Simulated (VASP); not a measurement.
# Si2Mo: phonons from a supercell

How does the lattice of Si2Mo vibrate? The start is a cell from a database of measured crystal structures.

Calculated with VASP 6.6.1; LDA; plane waves and PAW (Mo_sv, Si).

The database entry behind the starting cell is an old determination (1927), so it need not match the best structure at ambient conditions.

## 1. The structure

The structure is tetragonal, space group I4/mmm (No. 139). Conventional cell: a = 3.200 Å, b = 3.200 Å, c = 7.861 Å, α = 90.00°, β = 90.00°, γ = 90.00°. Nearest to Mo lie 10 Si at 2.62 Å. Si has 5 Si at 2.61 to 2.63 Å and 5 Mo at 2.62 Å nearest. Farther neighbours are not listed.

As a file:

```cif
data_structure
_symmetry_space_group_name_H-M 'I4/mmm'
_symmetry_Int_Tables_number 139
_cell_length_a 3.2000
_cell_length_b 3.2000
_cell_length_c 7.8610
_cell_angle_alpha 90.000
_cell_angle_beta 90.000
_cell_angle_gamma 90.000
_cell_volume 80.50
loop_
_atom_site_label
_atom_site_type_symbol
_atom_site_symmetry_multiplicity
_atom_site_Wyckoff_symbol
_atom_site_fract_x
_atom_site_fract_y
_atom_site_fract_z
_atom_site_occupancy
Mo1 Mo 2 a 0.00000 0.00000 0.00000 1
Si1 Si 4 e 0.50000 0.50000 0.16700 1
```

## 2. Relax the host

Cell and atoms are relaxed first, so that later runs start from this functional's own cell.

Contents of INCAR:

```
SYSTEM = Si2Mo
PREC = Accurate
ENCUT = 350
EDIFF = 1E-06
NELM = 120
ISMEAR = 0
SIGMA = 0.05
LREAL = .FALSE.
ALGO = Normal
GGA = CA
NBANDS = 17
LASPH = .TRUE.
LORBIT = 11
LWAVE = .FALSE.
LCHARG = .FALSE.
KPAR = 4
IBRION = 2
NSW = 40
ISIF = 3
EDIFFG = -0.02
POTIM = 0.4
```

Contents of POSCAR:

```
Si2Mo
1.0
   -1.6000000000      1.6000000000      3.9305000000
    1.6000000000     -1.6000000000      3.9305000000
    1.6000000000      1.6000000000     -3.9305000000
Mo Si
1 2
Direct
    0.0000000000      0.0000000000      0.0000000000
    0.6670000000      0.6670000000      0.0000000000
    0.3330000000      0.3330000000      0.0000000000
```

Contents of KPOINTS:

```
Automatic mesh
0
Gamma
8 8 8
0 0 0
```

The projector-augmented-wave data sets are Mo_sv and Si (LDA family, release 64).

Started as:

```sh
$ mpirun -np 4 vasp_std
```

What it wrote:

```text
[banner, memory and clock lines left out]
running    4 mpi-ranks, on    1 nodes
 distrk:  each k-point on    1 cores,    4 groups
 distr:  one band on    1 cores,    1 groups

 POSCAR found type information on POSCAR MoSi
 POSCAR found :  2 types and       3 ions
 LDA part: xc-table for (Slater(with rela. corr.)+CA(PZ))
 , standard interpolation
 POSCAR, INCAR and KPOINTS ok, starting setup
 FFT: planning ... GRIDC
 FFT: planning ... GRID_SOFT
 FFT: planning ... GRID
 WAVECAR not read
 entering main loop
       N       E                     dE             d eps       ncg     rms          rms(c)
DAV:   1     0.868173464773E+02    0.86817E+02   -0.90615E+03  2070   0.914E+02
DAV:   2    -0.246621280942E+02   -0.11148E+03   -0.10962E+03  2465   0.263E+02
DAV:   3    -0.267181114563E+02   -0.20560E+01   -0.20464E+01  2462   0.327E+01
DAV:   4    -0.267282244628E+02   -0.10113E-01   -0.10109E-01  2445   0.263E+00
DAV:   5    -0.267282926121E+02   -0.68149E-04   -0.68137E-04  2480   0.206E-01    0.219E+01
DAV:   6    -0.259692312850E+02    0.75906E+00   -0.62499E+00  2255   0.173E+01    0.445E+00
DAV:   7    -0.258315395700E+02    0.13769E+00   -0.91442E-01  2229   0.643E+00    0.454E+00
DAV:   8    -0.257924544734E+02    0.39085E-01   -0.10319E-01  2243   0.243E+00    0.347E-01
DAV:   9    -0.257917394741E+02    0.71500E-03   -0.18889E-03  2495   0.350E-01    0.204E-01
DAV:  10    -0.257916100342E+02    0.12944E-03   -0.45647E-04  2277   0.184E-01    0.617E-02
DAV:  11    -0.257916030972E+02    0.69370E-05   -0.69295E-05  2242   0.629E-02    0.172E-02
DAV:  12    -0.257916021629E+02    0.93425E-06   -0.62176E-06  2197   0.150E-02
   1 F= -.25791602E+02 E0= -.25791427E+02  d E =-.257916E+02
 curvature:   0.00 expect dE= 0.000E+00 dE for cont linesearch  0.000E+00
 trial: gam= 0.00000 g(F)=  0.128E-01 g(S)=  0.940E-01 ort = 0.000E+00 (trialstep = 0.100E+01)
 search vector abs. value=  0.107E+00
 bond charge predicted
       N       E                     dE             d eps       ncg     rms          rms(c)
DAV:   1    -0.266915730788E+02   -0.89997E+00   -0.20258E+01  2101   0.471E+01    0.148E+01
DAV:   2    -0.258793952195E+02    0.81218E+00   -0.56408E+00  2118   0.194E+01    0.335E+00
DAV:   3    -0.257976737391E+02    0.81721E-01   -0.33390E-01  2096   0.358E+00    0.107E+00
DAV:   4    -0.257855311238E+02    0.12143E-01   -0.52713E-02  2133   0.214E+00    0.115E+00
DAV:   5    -0.257864096736E+02   -0.87855E-03   -0.14360E-03  2423   0.298E-01    0.460E-01
DAV:   6    -0.257864590029E+02   -0.49329E-04   -0.11828E-03  2203   0.226E-01    0.244E-02
DAV:   7    -0.257864562266E+02    0.27763E-05   -0.28275E-05  2321   0.358E-02    0.163E-02
DAV:   8    -0.257864559959E+02    0.23075E-06   -0.11742E-06  1947   0.647E-03
   2 F= -.25786456E+02 E0= -.25786280E+02  d E =0.514617E-02
[...]
3 F= -.25817911E+02 E0= -.25817736E+02  d E =-.263091E-01
[...]
4 F= -.25817910E+02 E0= -.25817734E+02  d E =-.263079E-01
[...]
5 F= -.25820132E+02 E0= -.25819956E+02  d E =-.222151E-02
[...]
6 F= -.25820277E+02 E0= -.25820102E+02  d E =-.236719E-02
 curvature:  -0.62 expect dE=-0.400E-04 dE for cont linesearch -0.199E-07
 trial: gam=-0.01608 g(F)=  0.111E-05 g(S)=  0.629E-04 ort = 0.115E-04 (trialstep = 0.957E+00)
 search vector abs. value=  0.647E-04
 bond charge predicted
       N       E                     dE             d eps       ncg     rms          rms(c)
DAV:   1    -0.258207541165E+02   -0.47695E-03   -0.10494E-02  2100   0.106E+00    0.289E-01
DAV:   2    -0.258203490129E+02    0.40510E-03   -0.36270E-03  2141   0.471E-01    0.744E-02
DAV:   3    -0.258202839970E+02    0.65016E-04   -0.28395E-04  2104   0.103E-01    0.206E-02
DAV:   4    -0.258202773060E+02    0.66910E-05   -0.31747E-05  2144   0.486E-02    0.170E-02
DAV:   5    -0.258202779348E+02   -0.62882E-06   -0.10933E-06  1373   0.844E-03
   7 F= -.25820278E+02 E0= -.25820102E+02  d E =-.717886E-06
 trial-energy change:   -0.000001  1 .order   -0.000000   -0.000061    0.000061
 step:   0.4808(harm=  0.4808)  dis= 0.00014  next Energy=   -25.820293 (dE=-0.153E-04)
 reached required accuracy - stopping structural energy minimisation
```

Wall time 17 s (4 MPI ranks of Intel Xeon 6975P-C (Granite Rapids), shared host); peak memory 0.58 GiB.

Lines that name or quote the potential files are left out of all logs, and their timing lines are given in words.

From OUTCAR (step 2):

```text
ion  position               nearest neighbor table
   1  0.000  0.000  0.000-   2 2.62   3 2.62   2 2.62   3 2.62   2 2.62   3 2.62   3 2.62   2 2.62
                             2 2.62   3 2.62
   2  0.667  0.667  0.000-   3 2.61   3 2.61   3 2.61   3 2.61   1 2.62   1 2.62   1 2.62   1 2.62
                             1 2.62   3 2.63
   3  0.333  0.333  0.000-   2 2.61   2 2.61   2 2.61   2 2.61   1 2.62   1 2.62   1 2.62   1 2.62
                             1 2.62   2 2.63

  LATTYP: Found a body centered tetragonal cell.
 ALAT       =     3.2000000000
 C/A-ratio  =     2.4565625000

 Subroutine GETGRP returns: Found 16 space group operations
 (whereof 16 operations were pure point group operations)

The static configuration has the point symmetry D_4h.

 Found     59 irreducible k-points:

   k-points           NKPTS =     59   k-points in BZ     NKDIM =     59   number of bands    NBANDS=     17

   dimension x,y,z NGX =    28 NGY =   28 NGZ =   28
   dimension x,y,z NGXF=    56 NGYF=   56 NGZF=   56

   ENCUT  =  350.0 eV  25.72 Ry    5.07 a.u.   6.92  6.92  6.92*2*pi/ulx,y,z

   NELECT =      22.0000    total number of electrons

 k-points in reciprocal lattice and weights: Automatic mesh
   0.00000000  0.00000000  0.00000000       0.002
   0.12500000  0.00000000  0.00000000       0.016
   0.25000000  0.00000000  0.00000000       0.016
   0.37500000  0.00000000 -0.00000000       0.016
   0.50000000  0.00000000  0.00000000       0.008
   0.12500000  0.12500000  0.00000000       0.016
   0.25000000  0.12500000  0.00000000       0.031
   0.37500000  0.12500000  0.00000000       0.031
   0.50000000  0.12500000  0.00000000       0.031
[...]
-0.37500000 -0.37500000  0.37500000       0.004
   0.50000000  0.50000000  0.50000000       0.002

 average (electrostatic) potential at core
       1 -68.7499       2 -78.6301       3 -78.6301

 E-fermi :  12.5443

 k-point     1 :       0.0000    0.0000    0.0000
  band No.  band energies     occupation
    ...
      6       6.0474      2.00000
      7       9.2139      2.00000
      8       9.3775      2.00000
      9       9.9024      2.00000
     10       9.9024      2.00000
     11      12.9646      0.00000
     12      15.7664      0.00000
     13      15.8598      0.00000
     14      16.1549      0.00000
     15      16.1549      0.00000
    ...

 k-point     2 :       0.1250    0.0000    0.0000
  band No.  band energies     occupation
    ...
      7       8.3242      2.00000
      8       9.3976      2.00000
      9      10.0908      2.00000
     10      10.3325      2.00000
     11      12.2139      2.00000
     12      14.9274      0.00000
     13      15.2237      0.00000
     14      16.4121      0.00000
     15      16.8391      0.00000
     16      17.3437      0.00000
    ...

 k-point     3 :       0.2500    0.0000    0.0000
  band No.  band energies     occupation
    ...
      7       7.4612      2.00000
      8       9.1034      2.00000
      9      10.4343      2.00000
     10      10.5058      2.00000
     11      11.2508      2.00000
     12      14.1269      0.00000
     13      14.8548      0.00000
     14      16.8449      0.00000
     15      17.0899      0.00000
     16      18.1471      0.00000
    ...

  Total       -0.0342269     -0.0342269     -0.0518175      0.0000000      0.0000000      0.0000000
  in kB       -1.3980335     -1.3980335     -2.1165409      0.0000000      0.0000000      0.0000000
  external PRESSURE =      -1.6375359 kB  Pullay stress =       0.0000000 kB

  energy-cutoff  :      350.00
  volume of cell :       39.22
      direct lattice vectors                 reciprocal lattice vectors
    -1.587812303  1.587812303  3.889575532     0.000000000  0.314898681  0.128548731
     1.587812303 -1.587812303  3.889575532     0.314898681  0.000000000  0.128548731
     1.587812303  1.587812303 -3.889575532     0.314898681  0.314898681  0.000000000

 POSITION                                       TOTAL-FORCE (eV/Angst)
 -----------------------------------------------------------------------------------
      0.00000      0.00000      0.00000         0.000000      0.000000      0.000000
      0.00000      0.00000      5.17095        -0.000000     -0.000000     -0.005842
      1.58781      1.58781     -1.28137        -0.000000     -0.000000      0.005842
 -----------------------------------------------------------------------------------
    total drift:                                0.000000     -0.000000     -0.000000

  FREE ENERGIE OF THE ION-ELECTRON SYSTEM (eV)
  ---------------------------------------------------
  free  energy   TOTEN  =       -25.8202779348 eV

  energy  without entropy=      -25.8199268380  energy(sigma->0) =      -25.82010239

 reached required accuracy - stopping structural energy minimisation

 total charge
# of ion       s       p       d       tot
------------------------------------------
    1        2.296   6.220   4.256  12.772
    2        0.750   0.904   0.000   1.654
    3        0.750   0.904   0.000   1.654
--------------------------------------------------
tot          3.796   8.028   4.256  16.079

[... 3 further parts left out ...]
```

CONTCAR:

```
Si2Mo
   1.00000000000000
    -1.5878123030518958    1.5878123030518958    3.8895755317249119
     1.5878123030518958   -1.5878123030518958    3.8895755317249119
     1.5878123030518958    1.5878123030518958   -3.8895755317249119
  Mo              Si
     1     2
Direct
     0.0000000000000000    0.0000000000000000    0.0000000000000000
     0.6647188229900718    0.6647188229900718    0.0000000000000000
     0.3352811770099283    0.3352811770099283    1.0000000000000000
```

The run keeps the 16 symmetry operations of its start, so it cannot find a distortion of lower symmetry.

Step by step:

| step | energy less that of the first step (eV) | largest force (eV/Å) | pressure (GPa) | volume (Å³) |
| --- | --- | --- | --- | --- |
| 1 | 0.0000 | 0.4078 | -6.12 | 40.25 |
| 2 | 0.0051 | 0.0385 | 8.41 | 37.91 |
| 3 | -0.0263 | 0.2137 | 0.39 | 39.10 |
| 4 | -0.0263 | 0.2093 | 0.52 | 39.08 |
| 5 | -0.0285 | 0.0484 | 0.22 | 39.15 |
| 6 | -0.0287 | 0.0038 | 0.15 | 39.17 |
| 7 | -0.0287 | 0.0058 | -0.16 | 39.22 |

| conventional cell, symmetrised | before | after | change |
| --- | --- | --- | --- |
| a (Å) | 3.200 | 3.176 | -0.8 % |
| b (Å) | 3.200 | 3.176 | -0.8 % |
| c (Å) | 7.861 | 7.779 | -1.0 % |
| volume (Å³/atom) | 13.42 | 13.07 | -2.5 % |

The atoms that moved most (Å, as changes of fractional coordinates times the final cell):

| atom | dx | dy | dz | length |
| --- | --- | --- | --- | --- |
| Si2 | 0.000 | 0.000 | -0.018 | 0.018 |
| Si3 | 0.000 | 0.000 | 0.018 | 0.018 |

Final coordinates:

```xyz
3
Lattice="-1.5878 1.5878 3.8896 1.5878 -1.5878 3.8896 1.5878 1.5878 -3.8896" Properties=species:S:1:pos:R:3 pbc="T T T"
Mo    0.0000    0.0000    0.0000
Si    0.0000    0.0000    5.1709
Si    0.0000    0.0000    2.6082
```

This step gave:

* electronic steps: 48
* electrons: 22
* free energy (TOTEN): -25.82 eV
* energy at zero smearing: -25.82 eV
* Fermi energy: 12.54 eV
* pressure: -0.1638 GPa
* metallic: yes

The run ended after 7 ionic steps, 0.029 eV below its first step, once forces and stress met EDIFFG = -0.02.

## 3. Tight relaxation

Force constants are second derivatives, so residual forces and stress must first be far smaller than in an ordinary relaxation. Mesh or cutoff differ from the step before, as the input shows, which can move the cell too.

Contents of INCAR:

```
SYSTEM = Si2Mo
PREC = Accurate
ENCUT = 350
EDIFF = 1E-08
NELM = 120
ISMEAR = 1
SIGMA = 0.2
LREAL = .FALSE.
ALGO = Fast
GGA = CA
NBANDS = 17
LASPH = .TRUE.
LORBIT = 11
LWAVE = .FALSE.
LCHARG = .FALSE.
KPAR = 4
IBRION = 1
NSW = 30
ISIF = 3
EDIFFG = -0.002
POTIM = 0.4
```

Contents of POSCAR:

```
Si2Mo
1.0
   -1.5878123031      1.5878123031      3.8895755317
    1.5878123031     -1.5878123031      3.8895755317
    1.5878123031      1.5878123031     -3.8895755317
Mo Si
1 2
Direct
    0.0000000000      0.0000000000      0.0000000000
    0.6647188230      0.6647188230      0.0000000000
    0.3352811770      0.3352811770      0.0000000000
```

Contents of KPOINTS:

```
Automatic mesh
0
Gamma
14 14 14
0 0 0
```

Started as:

```sh
$ mpirun -np 4 vasp_std
```

What it wrote:

```text
[... set-up lines as in an earlier step ...]
 entering main loop
       N       E                     dE             d eps       ncg     rms          rms(c)
DAV:   1     0.886085673216E+02    0.88609E+02   -0.90876E+03  8504   0.915E+02
DAV:   2    -0.245835510981E+02   -0.11319E+03   -0.11134E+03  9898   0.266E+02
DAV:   3    -0.267129727001E+02   -0.21294E+01   -0.21158E+01 10228   0.337E+01
DAV:   4    -0.267233883369E+02   -0.10416E-01   -0.10409E-01 10331   0.264E+00
DAV:   5    -0.267234548393E+02   -0.66502E-04   -0.66497E-04 10106   0.203E-01    0.234E+01
RMM:   6    -0.259435351398E+02    0.77992E+00   -0.31604E+00  8296   0.122E+01    0.528E+00
RMM:   7    -0.258366379658E+02    0.10690E+00   -0.23331E-01  8303   0.356E+00    0.422E+00
RMM:   8    -0.258119725909E+02    0.24665E-01   -0.83058E-02  8313   0.184E+00    0.384E-01
RMM:   9    -0.258124828600E+02   -0.51027E-03   -0.15152E-02  8316   0.707E-01    0.237E-01
RMM:  10    -0.258122591234E+02    0.22374E-03   -0.21409E-03  8333   0.319E-01    0.152E-01
RMM:  11    -0.258122952081E+02   -0.36085E-04   -0.52858E-04  8331   0.186E-01    0.153E-01
RMM:  12    -0.258122704191E+02    0.24789E-04   -0.25967E-04  8312   0.120E-01    0.345E-02
RMM:  13    -0.258122715307E+02   -0.11116E-05   -0.39042E-05  8373   0.391E-02    0.687E-03
RMM:  14    -0.258122720434E+02   -0.51269E-06   -0.75930E-06  8352   0.167E-02    0.345E-03
RMM:  15    -0.258122720788E+02   -0.35449E-07   -0.12026E-06  8324   0.648E-03    0.105E-03
RMM:  16    -0.258122721187E+02   -0.39823E-07   -0.37858E-07  7537   0.301E-03    0.162E-03
RMM:  17    -0.258122721220E+02   -0.33033E-08   -0.71651E-08  6592   0.168E-03
   1 F= -.25812272E+02 E0= -.25812299E+02  d E =-.258123E+02
 BRION: g(F)=  0.185E-04 g(S)=  0.735E-04
 bond charge predicted
       N       E                     dE             d eps       ncg     rms          rms(c)
DAV:   1    -0.258129508943E+02   -0.67878E-03   -0.14714E-02  9846   0.126E+00    0.343E-01
RMM:   2    -0.258123729886E+02    0.57791E-03   -0.25540E-03  8296   0.400E-01    0.901E-02
RMM:   3    -0.258122956062E+02    0.77382E-04   -0.16463E-04  8304   0.929E-02    0.252E-02
RMM:   4    -0.258122868613E+02    0.87449E-05   -0.65624E-05  8313   0.690E-02    0.260E-02
RMM:   5    -0.258122885677E+02   -0.17064E-05   -0.92603E-06  8312   0.214E-02    0.109E-02
RMM:   6    -0.258122881409E+02    0.42677E-06   -0.27572E-06  8311   0.125E-02    0.282E-03
RMM:   7    -0.258122881576E+02   -0.16732E-07   -0.32972E-07  8368   0.474E-03    0.113E-03
RMM:   8    -0.258122881606E+02   -0.29268E-08   -0.55764E-08  6507   0.203E-03
   2 F= -.25812288E+02 E0= -.25812313E+02  d E =-.160386E-04
[...]
3 F= -.25812306E+02 E0= -.25812332E+02  d E =-.174168E-04
 BRION: g(F)=  0.781E-06 g(S)=  0.679E-06 retain N=  1 mean eig= 0.42
 eig:   0.422
 bond charge predicted
       N       E                     dE             d eps       ncg     rms          rms(c)
DAV:   1    -0.258123096303E+02   -0.40521E-05   -0.10496E-04  8955   0.991E-02    0.242E-02
RMM:   2    -0.258123066521E+02    0.29782E-05   -0.10864E-05  8296   0.270E-02    0.477E-03
RMM:   3    -0.258123062461E+02    0.40607E-06   -0.84199E-07  8296   0.695E-03    0.200E-03
RMM:   4    -0.258123061807E+02    0.65404E-07   -0.44911E-07  8312   0.570E-03    0.185E-03
RMM:   5    -0.258123061901E+02   -0.94310E-08   -0.50129E-08  6935   0.180E-03
   4 F= -.25812306E+02 E0= -.25812333E+02  d E =-.612753E-06
 BRION: g(F)=  0.293E-07 g(S)=  0.233E-06 retain N=  2 mean eig= 1.76
 eig:   0.437  3.076
 reached required accuracy - stopping structural energy minimisation
```

Run time: 48 s. Hardware: 4 MPI ranks; peak memory 0.8 GiB; 3.1 min of CPU time.

OUTCAR, selected parts (step 3):

```text
  LATTYP: Found a body centered tetragonal cell.
 ALAT       =     3.1756246062
 C/A-ratio  =     2.4496444095

The static configuration has the point symmetry D_4h.

 Found    244 irreducible k-points:

   k-points           NKPTS =    244   k-points in BZ     NKDIM =    244   number of bands    NBANDS=     17

   ENCUT  =  350.0 eV  25.72 Ry    5.07 a.u.   6.85  6.85  6.85*2*pi/ulx,y,z

   NELECT =      22.0000    total number of electrons

 E-fermi :  12.5906

 k-point     1 :       0.0000    0.0000    0.0000
  band No.  band energies     occupation
    ...
      6       6.0562      2.00000
      7       9.2228      2.00000
      8       9.3845      2.00000
      9       9.9120      2.00000
     10       9.9120      2.00000
     11      12.9758     -0.02014
     12      15.7738     -0.00000
     13      15.8783     -0.00000
     14      16.1765     -0.00000
     15      16.1765     -0.00000
    ...

 k-point     2 :       0.0714    0.0000    0.0000
  band No.  band energies     occupation
    ...
      6       6.0681      2.00000
      7       8.8259      2.00000
      8       9.3984      2.00000
      9       9.9749      2.00000
     10      10.1450      2.00000
     11      12.6782      0.33117
     12      15.4627     -0.00000
     13      15.7129     -0.00000
     14      16.0184     -0.00000
     15      16.4910     -0.00000
    ...

  Total       -0.0022852     -0.0022852     -0.0027708      0.0000000     -0.0000000      0.0000000
  in kB       -0.0934121     -0.0934121     -0.1132651      0.0000000     -0.0000000      0.0000000
  external PRESSURE =      -0.1000297 kB  Pullay stress =       0.0000000 kB

  energy-cutoff  :      350.00
  volume of cell :       39.19
      direct lattice vectors                 reciprocal lattice vectors
    -1.587215934  1.587215934  3.889499665     0.000000000  0.315016999  0.128551239
     1.587215934 -1.587215934  3.889499665     0.315016999  0.000000000  0.128551239
     1.587215934  1.587215934 -3.889499665     0.315016999  0.315016999  0.000000000

 POSITION                                       TOTAL-FORCE (eV/Angst)
 -----------------------------------------------------------------------------------
     -0.00000     -0.00000      0.00000        -0.000000     -0.000000     -0.000000
     -0.00000     -0.00000      5.17168        -0.000000     -0.000000      0.000616
      0.00000      0.00000      2.60732         0.000000      0.000000     -0.000616
 -----------------------------------------------------------------------------------
    total drift:                                0.000000      0.000000     -0.000000

  FREE ENERGIE OF THE ION-ELECTRON SYSTEM (eV)
  ---------------------------------------------------
  free  energy   TOTEN  =       -25.8123061901 eV

  energy  without entropy=      -25.8123871693  energy(sigma->0) =      -25.81233318

 total charge
# of ion       s       p       d       tot
------------------------------------------
    1        2.297   6.220   4.256  12.773
    2        0.750   0.904   0.000   1.654
    3        0.750   0.904   0.000   1.654
--------------------------------------------------
tot          3.796   8.029   4.256  16.082

[... 3 parts as in an earlier step ...]

[... 7 further parts left out ...]
```

CONTCAR:

```
Si2Mo
   1.00000000000000
    -1.5872159343898877    1.5872159343898877    3.8894996649396911
     1.5872159343898877   -1.5872159343898877    3.8894996649396911
     1.5872159343898877    1.5872159343898877   -3.8894996649396911
  Mo              Si
     1     2
Direct
     0.0000000000000000    0.0000000000000000   -0.0000000000000000
     0.6648260519729794    0.6648260519729794   -0.0000000000000000
     0.3351739480270206    0.3351739480270206    0.0000000000000000
```

Little changed from the start: no atom moved by 0.005 Å and no cell edge by 0.1 %.

This step gave:

- electronic steps: 38
- free energy (TOTEN): -25.81 eV
- Fermi energy: 12.59 eV
- pressure: -0.01000 GPa

The run ended after 4 ionic steps, 0.000 eV below its first step, once forces and stress met EDIFFG = -0.002.

(Part 1 of 3 ends here.)

[Lines on the potential files, build, host, timing and source positions are cut from VASP's logs without a mark.]

[Logs are printed without paths, hosts, clocks, repeated set-up lines and the standing remarks that a program may print on its own settings, such as how far it seeks lower states.]

[Hosts, paths, dates, database ids (printed as entryN), source tags and the programs' standing remarks are cut or masked in the printed files.]

[Runs that stopped without an error message from VASP are left out.]
